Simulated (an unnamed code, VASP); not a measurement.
## Cross-check of C (Diamond) between VASP and the unnamed code

One calculation is typed for both programs; each brings its own data sets. How far apart do they land? The cell is taken from a series of runs on this material, whose earlier steps may have relaxed, scaled, displaced or heated it; both programs get it as it stands.

Program: the unnamed code. Level of theory: plane waves, with VASP 6.6.1 beside it; PBE. Results are calculated unless marked as measured.

## Step 1: Set-up

Symmetry: I4_1/amd, No. 141, tetragonal system. Conventional cell: a = 2.535 Å, b = 2.535 Å, c = 3.464 Å, α = 90.00°, β = 90.00°, γ = 90.00°. Nearest to C lie 4 C at 1.54 Å.

Structure file:

```cif
data_structure
_symmetry_space_group_name_H-M 'P 1'
_symmetry_Int_Tables_number 1
_cell_length_a 2.4927
_cell_length_b 2.4927
_cell_length_c 2.5349
_cell_angle_alpha 59.438
_cell_angle_beta 59.438
_cell_angle_gamma 61.123
_cell_volume 11.13
loop_
_atom_site_label
_atom_site_type_symbol
_atom_site_fract_x
_atom_site_fract_y
_atom_site_fract_z
_atom_site_occupancy
C1 C 0.50000 0.50000 0.50000 1
C2 C 0.75000 0.75000 0.75000 1
```

## Step 2: unnamed code: zone-centre phonons, PBE, pair 1

The unnamed code runs on its PAW soft_1 files.

Second derivatives magnify differences that forces hide, and they need a tight electronic threshold.

Contents of input.yaml:

```yaml
crystal:
  lattice:
    - [0.0, 1.7924446676, 1.7322401323]
    - [1.7924446676, 0.0, 1.7322401323]
    - [1.7924446676, 1.7924446676, 0.0]
  atoms:
    - { symbol: C, position: [0.5, 0.5, 0.5] }
    - { symbol: C, position: [0.75, 0.75, 0.75] }
kpoints:
  mp_grid: { grid: [12, 12, 12] }
hamiltonian:
  xc: pbe
  pseudopotentials: { kind: paw, paw: { folder: soft_1 } }
scf:
  occupations: { method: fixed }
output:
  eigenvalues: true
phonons:
  method: dfpt
  dielectric: true
  rigid_motions: translations
```

Started as:

```
$ dft run input.yaml --threads 4 --pin off --max-ram 10240MiB --backend cpu --events-out ev --progress --plain --runs-dir out
```

Numbers of over 12 decimals in the logs are rounded to 6 here.

The program printed:

```text
Engine: dft, x86_64-unknown-linux-gnu
Pseudopotentials: kind: paw
Pseudopotential: C, paw, valence charge 4, recommended cutoff 420 eV (normal), soft_1/C.paw
Functional definition: PBE
  parameter kappa = 0.804
  parameter beta = 0.066725
  exchange = pbe_x(kappa = kappa, mu = beta*pi^2/3)
  correlation = pbe_c(beta = beta)
Crystal: 2 atoms, lattice volume = 11.131 Å³
Basis set: ecut = 420 eV, 213 PW (Γ), exchange–correlation on 40×40×40 points (8 copies of the dense FFT grid, shifted against one another)
Bands: 8, of which v1, the nominal top of the filled ones, is band 4 counted from 1 (3 counted from 0)
Symmetry: 16 space group operations
k-points: 868 of 1728 (irreducible under 1 space group operation, time reversal used)
Non-local potential: C, projectors of the file, l = 0: 2, l = 1: 2, l = 2: 1
PAW form: soft (Blöchl's): semilocal exchange-correlation on the pseudo side does not see the compensation charge
PAW one-centre angular grid: C, 110 points (default); XC on 64 Gauss nodes
Initial density: superposition of atomic densities (chi_scale 0.1, normalization cell)
Initial wavefunctions: pseudopotential atomic-orbital guess
Functional: x = pbe(κ = 0.804, μ = 0.219515), c = pbe(β = 0.066725)
SCF iter   1: F=—  HF=-502.165267 eV  |F-HF|=—  |Δ(HF+E_count)|=         —  Δρ=1.43e-1  dr2=1.61e0  ethr=3.10e-3  ⟨swp⟩=3.9  Hψ=39854  notcnv=0  defer=1600
preconditioner: auto → none  [insulator: Δε(μ)=3.995 eV  Ē_g=19.889 eV  n_scr=0 (ndim 8)  ℏωp=31.5 eV  f_vac=0.000  ε∞_Penn≈3.5]
SCF iter   2: F=—  HF=-501.636322 eV  |F-HF|=—  |Δ(HF+E_count)|=   5.29e-1  Δρ=5.70e-2  dr2=2.25e-1  ethr=3.10e-3  ⟨swp⟩=2.8  Hψ=18884  notcnv=0  defer=1457
SCF iter   3: F=—  HF=-501.580903 eV  |F-HF|=—  |Δ(HF+E_count)|=   5.54e-2  Δρ=6.04e-3  dr2=1.29e-3  ethr=2.82e-3  ⟨swp⟩=3.0  Hψ=12237  notcnv=0  defer=1651
SCF iter   4: F=—  HF=-501.581414 eV  |F-HF|=—  |Δ(HF+E_count)|=   5.11e-4  Δρ=2.70e-4  dr2=3.40e-6  ethr=1.62e-5  ⟨swp⟩=3.0  Hψ=10759  notcnv=0  defer=1731
SCF iter   5: F=—  HF=-501.581417 eV  |F-HF|=—  |Δ(HF+E_count)|=   2.53e-6  Δρ=3.60e-5  dr2=3.42e-8  ethr=4.25e-8  ⟨swp⟩=2.0  Hψ=10358  notcnv=0  defer=455
SCF iter   6: F=—  HF=-501.581416 eV  |F-HF|=—  |Δ(HF+E_count)|=   2.73e-7  Δρ=3.57e-6  dr2=5.13e-10  ethr=4.28e-10  ⟨swp⟩=2.1  Hψ=10127  notcnv=0  defer=93
SCF iter   7: F=-501.581416 eV  HF=-501.581416 eV  |F-HF|=1.71e-13  |Δ(HF+E_count)|=  8.06e-11  Δρ=5.13e-7  dr2=1.17e-11  ethr=1.25e-12  ⟨swp⟩=6.7  Hψ=35522  notcnv=0
SCF 1 converged in 7 iterations: F = -501.581416 eV  dr2 = 1.17e-11
  greatest PAW one-centre occupation: 0.649 electrons in one spin orbital (limit 2), on the C atom at site 1 (counted from 0), in its partial waves of l = 0
NSCF: frozen V_eff on 3 k-points
DFPT response loops at Γ: preconditioner auto → none (the input reference at scf.mixing.eps_inf says where Resta's filter doesn't serve); β = 0.50; Broyden in place of MSR1
── the response to a field inside a basis, on 12×12×12 k-points: an SCF that follows is theirs, and a resumed run solves both again ──
Bands: 5, of which v1, the nominal top of the filled ones, is band 4 counted from 1 (3 counted from 0)
k-points: 468 of 1728 (irreducible under 4 space group operations)
Initial density: handed on by an earlier stage of this run
Initial wavefunctions: pseudopotential atomic-orbital guess (no wavefunctions were taken with the density)
Eigensolver: Dense (468 Hₖ)
SCF iter   1: F=—  HF=-501.583479 eV  |F-HF|=—  |Δ(HF+E_count)|=         —  Δρ=4.05e-4  dr2=2.36e-6  ethr=1.00e-1
preconditioner: auto → none  [insulator: Δε(μ)=3.601 eV  Ē_g=16.164 eV  n_scr=0 (ndim 8)  ℏωp=31.5 eV  f_vac=0.000  ε∞_Penn≈4.8]
SCF iter   2: F=—  HF=-501.583483 eV  |F-HF|=—  |Δ(HF+E_count)|=   3.53e-6  Δρ=2.04e-4  dr2=5.62e-7  ethr=2.95e-8
SCF iter   3: F=-501.583484 eV  HF=-501.583484 eV  |F-HF|=3.07e-9  |Δ(HF+E_count)|=   1.36e-6  Δρ=9.38e-6  dr2=1.55e-9  ethr=7.03e-9
SCF 1 converged in 3 iterations: F = -501.583484 eV  dr2 = 1.55e-9
DFPT response loops at Γ: mixed as the last ones told, above
SCF converged after 7 iterations
Free energy (F): -501.581416 eV
Harris-Foulkes:  -501.581416 eV  (|F-HF|=1.71e-13)
Internal energy: -501.581416 eV  (E = F + TS)
E sigma→0 (E₀):  -501.581416 eV
Fermi energy:    14.029975 eV
--- Per-component energies (eV) ---
  E_band       = 36.801403
  E_kinetic    = 181.071627
  E_local      = -108.780153  (includes V_loc(G=0)·N_el)
  E_nonlocal   = 45.972377
  E_hartree    = 26.150300
  E_xc         = -95.747386
  E_vxc        = -118.276887  (∫ρ·V_xc dr)
  E_paw        = -200.020876  (= ΣΔE_a)
  E_vpaw       = -15.486183  (= ΣTr[D̂ρ^β])
  E_aug_tail   = 0.000043  (compensation charges beyond the density's cutoff)
  E_ewald      = -350.227348
  E_smearing   = -0.000000  (= −TS)
  E_closure    = 0.000000  (closes the sum)
  Σ components = -501.581416   (vs F -501.581416, Δ=0.00e0)
--- Band table (eV; the first three rows and the last of 868) ---
  k-point 0: bands = ["-8.0499", "13.5262", "13.5262", "14.0300", "19.0662", "19.4925", "19.4925", "27.3602"]
  k-point 1: bands = ["-7.8549", "12.4151", "13.1882", "13.5773", "19.5332", "19.9115", "20.1942", "27.5146"]
  k-point 2: bands = ["-7.2722", "9.8816", "12.4471", "12.8598", "20.4527", "20.8061", "21.3605", "27.9580"]
  k-point 867: bands = ["-2.1534", "0.1017", "10.5360", "11.1405", "21.9192", "22.0894", "23.2358", "29.5426"]
--- Phonons (Γ-DFPT): 2 representative perturbations + reference, on 868 of 1728 k-points (Σ response iterations 6) ---
  k mesh reduced under 1 symmetry operation, with k and −k counted as one. Each operation leaves every solved perturbation unchanged. A smaller set is not considered because the run solves the response to a homogeneous field
  ASR residual: 1.844e-5 → 0.000e0 eV/Å²; symmetrization residual: 3.191e-7 eV/Å²
  ASR residual per site (eV/Å²): 1.84e-5 1.84e-5
  Γ frequencies (cm⁻¹): 0.00 0.00 0.00 1309.46 1309.46 1331.94
  ε∞ (high-frequency dielectric tensor):
        5.949770     0.000000     0.000000
        0.000000     5.949770    -0.000000
        0.000000    -0.000000     5.579966
  ε⁰ (static dielectric tensor: ions relaxed, cell fixed):
        5.949770     0.000000     0.000000
        0.000000     5.949770    -0.000000
        0.000000    -0.000000     5.579966
  ε⁰ − ε∞ (ionic part):
        0.000000     0.000000     0.000000
        0.000000     0.000000     0.000000
        0.000000     0.000000     0.000000
  softest optical mode at Γ: 1309.46 cm⁻¹; the repairs (sum rule, projections) moved no ω² at Γ by more than (0.68 cm⁻¹)²
  Born effective charges Z* (e; rows j = field, columns β = displacement):
    site 0:
         0.00000    0.00000    0.00000
         0.00000    0.00000    0.00000
         0.00000    0.00000    0.00000
    site 1:
         0.00000    0.00000    0.00000
         0.00000    0.00000    0.00000
         0.00000    0.00000    0.00000
  Z* charge neutrality: 5.366e-4 e pre-enforcement
  solved inside a basis spanned on kpoints, on 12×12×12 k-points, its susceptibility summed on 18×18×18: ε∞ is read to err by 1.6e-2, Z* by 4.4e-3 e (field_mesh: kpoints solves on kpoints)
  optical modes at Γ without the LO–TO term, one row a degenerate level:
      ω (cm⁻¹)  modes    IR ((D/Å)²/amu)
       1309.46      2             0.0000
       1331.94      1             0.0000
  optical modes at Γ + LO–TO along q̂ = [1.0000, 0.0000, 0.0000]:
      ω (cm⁻¹)  modes    IR ((D/Å)²/amu)
       1309.46      2             0.0000
       1331.94      1             0.0000
  optical modes at Γ + LO–TO along q̂ = [0.0000, 1.0000, 0.0000]:
      ω (cm⁻¹)  modes    IR ((D/Å)²/amu)
       1309.46      2             0.0000
       1331.94      1             0.0000
  optical modes at Γ + LO–TO along q̂ = [0.0000, 0.0000, 1.0000]:
      ω (cm⁻¹)  modes    IR ((D/Å)²/amu)
       1309.46      2             0.0000
       1331.94      1             0.0000
```

Wall time 40 s (4 threads of Intel Xeon at 2.50GHz (Skylake/Cascade Lake), shared host); peak memory 0.76 GiB.

The column dr2 measures how far the density is from self-consistency, as an energy; F and HF (Harris–Foulkes) agree once it is small.

(Part 1 of 3 ends here.)

[Lines on the potential files, build, host, timing and source positions are cut from VASP's logs without a mark.]

[Logs are printed without paths, hosts, clocks, repeated set-up lines and the standing remarks that a program may print on its own settings, such as how far it seeks lower states.]

[Hosts, paths, dates, database ids (printed as entryN), source tags and the programs' standing remarks are cut or masked in the printed files.]

[VASP runs that did not converge can be left out without a line of their own.]
